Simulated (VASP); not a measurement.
# ZrNbCN: response to an epitaxial strain

ZrNbCN, R3m (no. 160), 12 atoms in the cell. AM05, relaxations at fixed in-plane lattice; PAW potentials Nb_sv, Zr_sv, N, C (PBE set).

## Input

INCAR.step1:
```
PREC = Accurate
ENCUT = 550
EDIFF = 1E-7
ISMEAR = 1
SIGMA = 0.1
LREAL = False
LASPH = True
NELM = 100
ALGO = Normal
LWAVE = False
LCHARG = False
GGA = AM
IBRION = 2
NSW = 40
ISIF = 3
EDIFFG = -0.01
POTIM = 0.5
KPAR = 8
```

INCAR.step2, as INCAR.step1 but for:
```
+ LATTICE_CONSTRAINTS = .FALSE. .FALSE. .TRUE.
```

KPOINTS:
```
k-points
0
Gamma
  10 10 2
```

POSCAR.step1:
```
ZrNbCN
1.0
    3.2280219500      0.0000000000      0.0000000000
   -1.6140109800      2.7955490200      0.0000000000
    0.0000000000      0.0000000000     15.9072266000
Nb Zr N C
3 3 3 3
Direct
    0.6666666700      0.3333333300      0.0801113300
    0.3333333300      0.6666666700      0.4134446700
    0.0000000000      0.0000000000      0.7467780000
    0.0000000000      0.0000000000      0.2523510000
    0.6666666700      0.3333333300      0.5856843300
    0.3333333300      0.6666666700      0.9190176700
    0.3333333300      0.6666666700      0.1642616700
    0.0000000000      0.0000000000      0.4975950000
    0.6666666700      0.3333333300      0.8309283300
    0.0000000000      0.0000000000      0.0032760000
    0.6666666700      0.3333333300      0.3366093300
    0.3333333300      0.6666666700      0.6699426700
```

POSCAR.step2:
```
ZrNbCN
1.0
    3.1761977960      0.0000000001      0.0000000000
   -1.5880989028      2.7506679857      0.0000000000
    0.0000000000      0.0000000000     15.6945646052
Nb Zr N C
3 3 3 3
Direct
    0.6666666700      0.3333333300      0.0807706246
    0.3333333300      0.6666666700      0.4141039646
    0.0000000000      0.0000000000      0.7474372946
    0.0000000000      0.0000000000      0.2518427920
    0.6666666700      0.3333333300      0.5851761220
    0.3333333300      0.6666666700      0.9185094620
    0.3333333300      0.6666666700      0.1640915697
    0.0000000000      0.0000000000      0.4974248997
    0.6666666700      0.3333333300      0.8307582297
    0.0000000000      0.0000000000      0.0032950136
    0.6666666700      0.3333333300      0.3366283436
    0.3333333300      0.6666666700      0.6699616836
```

POSCAR.step3:
```
ZrNbCN
1.0
    3.1126738401      0.0000000001      0.0000000000
   -1.5563369248      2.6956546260      0.0000000000
    0.0000000000      0.0000000000     15.6945646052
Nb Zr N C
3 3 3 3
Direct
    0.6666666700      0.3333333300      0.0807706246
    0.3333333300      0.6666666700      0.4141039646
    0.0000000000      0.0000000000      0.7474372946
    0.0000000000      0.0000000000      0.2518427920
    0.6666666700      0.3333333300      0.5851761220
    0.3333333300      0.6666666700      0.9185094620
    0.3333333300      0.6666666700      0.1640915697
    0.0000000000      0.0000000000      0.4974248997
    0.6666666700      0.3333333300      0.8307582297
    0.0000000000      0.0000000000      0.0032950136
    0.6666666700      0.3333333300      0.3366283436
    0.3333333300      0.6666666700      0.6699616836
```

POSCAR.step4:
```
ZrNbCN
1.0
    3.1444358181      0.0000000001      0.0000000000
   -1.5722179138      2.7231613059      0.0000000000
    0.0000000000      0.0000000000     15.6945646052
Nb Zr N C
3 3 3 3
Direct
    0.6666666700      0.3333333300      0.0807706246
    0.3333333300      0.6666666700      0.4141039646
    0.0000000000      0.0000000000      0.7474372946
    0.0000000000      0.0000000000      0.2518427920
    0.6666666700      0.3333333300      0.5851761220
    0.3333333300      0.6666666700      0.9185094620
    0.3333333300      0.6666666700      0.1640915697
    0.0000000000      0.0000000000      0.4974248997
    0.6666666700      0.3333333300      0.8307582297
    0.0000000000      0.0000000000      0.0032950136
    0.6666666700      0.3333333300      0.3366283436
    0.3333333300      0.6666666700      0.6699616836
```

POSCAR.step5:
```
ZrNbCN
1.0
    3.2079597740      0.0000000001      0.0000000000
   -1.6039798919      2.7781746656      0.0000000000
    0.0000000000      0.0000000000     15.6945646052
Nb Zr N C
3 3 3 3
Direct
    0.6666666700      0.3333333300      0.0807706246
    0.3333333300      0.6666666700      0.4141039646
    0.0000000000      0.0000000000      0.7474372946
    0.0000000000      0.0000000000      0.2518427920
    0.6666666700      0.3333333300      0.5851761220
    0.3333333300      0.6666666700      0.9185094620
    0.3333333300      0.6666666700      0.1640915697
    0.0000000000      0.0000000000      0.4974248997
    0.6666666700      0.3333333300      0.8307582297
    0.0000000000      0.0000000000      0.0032950136
    0.6666666700      0.3333333300      0.3366283436
    0.3333333300      0.6666666700      0.6699616836
```

POSCAR.step6:
```
ZrNbCN
1.0
    3.2397217519      0.0000000001      0.0000000000
   -1.6198608809      2.8056813454      0.0000000000
    0.0000000000      0.0000000000     15.6945646052
Nb Zr N C
3 3 3 3
Direct
    0.6666666700      0.3333333300      0.0807706246
    0.3333333300      0.6666666700      0.4141039646
    0.0000000000      0.0000000000      0.7474372946
    0.0000000000      0.0000000000      0.2518427920
    0.6666666700      0.3333333300      0.5851761220
    0.3333333300      0.6666666700      0.9185094620
    0.3333333300      0.6666666700      0.1640915697
    0.0000000000      0.0000000000      0.4974248997
    0.6666666700      0.3333333300      0.8307582297
    0.0000000000      0.0000000000      0.0032950136
    0.6666666700      0.3333333300      0.3366283436
    0.3333333300      0.6666666700      0.6699616836
```

Commands (each step's output is kept before the next begins):
```
cat potpaw_PBE.64/Nb_sv/POTCAR potpaw_PBE.64/Zr_sv/POTCAR potpaw_PBE.64/N/POTCAR potpaw_PBE.64/C/POTCAR > POTCAR
cp INCAR.step1 INCAR
cp POSCAR.step1 POSCAR
mpirun -np 8 vasp_std > vasp.out
# POSCAR: the relaxed cell with a and b scaled by 1
cp INCAR.step2 INCAR
cp POSCAR.step2 POSCAR
mpirun -np 8 vasp_std > vasp.out
# POSCAR: the relaxed cell with a and b scaled by 0.98
cp POSCAR.step3 POSCAR
mpirun -np 8 vasp_std > vasp.out
# POSCAR: the relaxed cell with a and b scaled by 0.99
cp POSCAR.step4 POSCAR
mpirun -np 8 vasp_std > vasp.out
# POSCAR: the relaxed cell with a and b scaled by 1.01
cp POSCAR.step5 POSCAR
mpirun -np 8 vasp_std > vasp.out
# POSCAR: the relaxed cell with a and b scaled by 1.02
cp POSCAR.step6 POSCAR
mpirun -np 8 vasp_std > vasp.out
```

## Result

- d ln c / d ln a, c relaxed at each in-plane lattice: -0.74
- Biaxial modulus (GPa): 549

Cells held at set in-plane strains, c relaxed:

| In-plane strain (%) | c (Å) | In-plane stress (GPa, compression positive) | Energy (meV/atom) |
|---|---|---|---|
| -2.0 | 15.9132 | 12.19 | 17.6 |
| -1.0 | 15.7990 | 5.98 | 4.5 |
| 0.0 | 15.6946 | 0.05 | 0.0 |
| 1.0 | 15.5737 | -5.09 | 3.4 |
| 2.0 | 15.4495 | -9.74 | 13.8 |

Limits: a metal's c can move with the k mesh, which wasn't varied here.

VASP 6.6.1 took 1328 s on 8 cores (Intel Xeon Platinum 8488C (Sapphire Rapids)), a shared host.
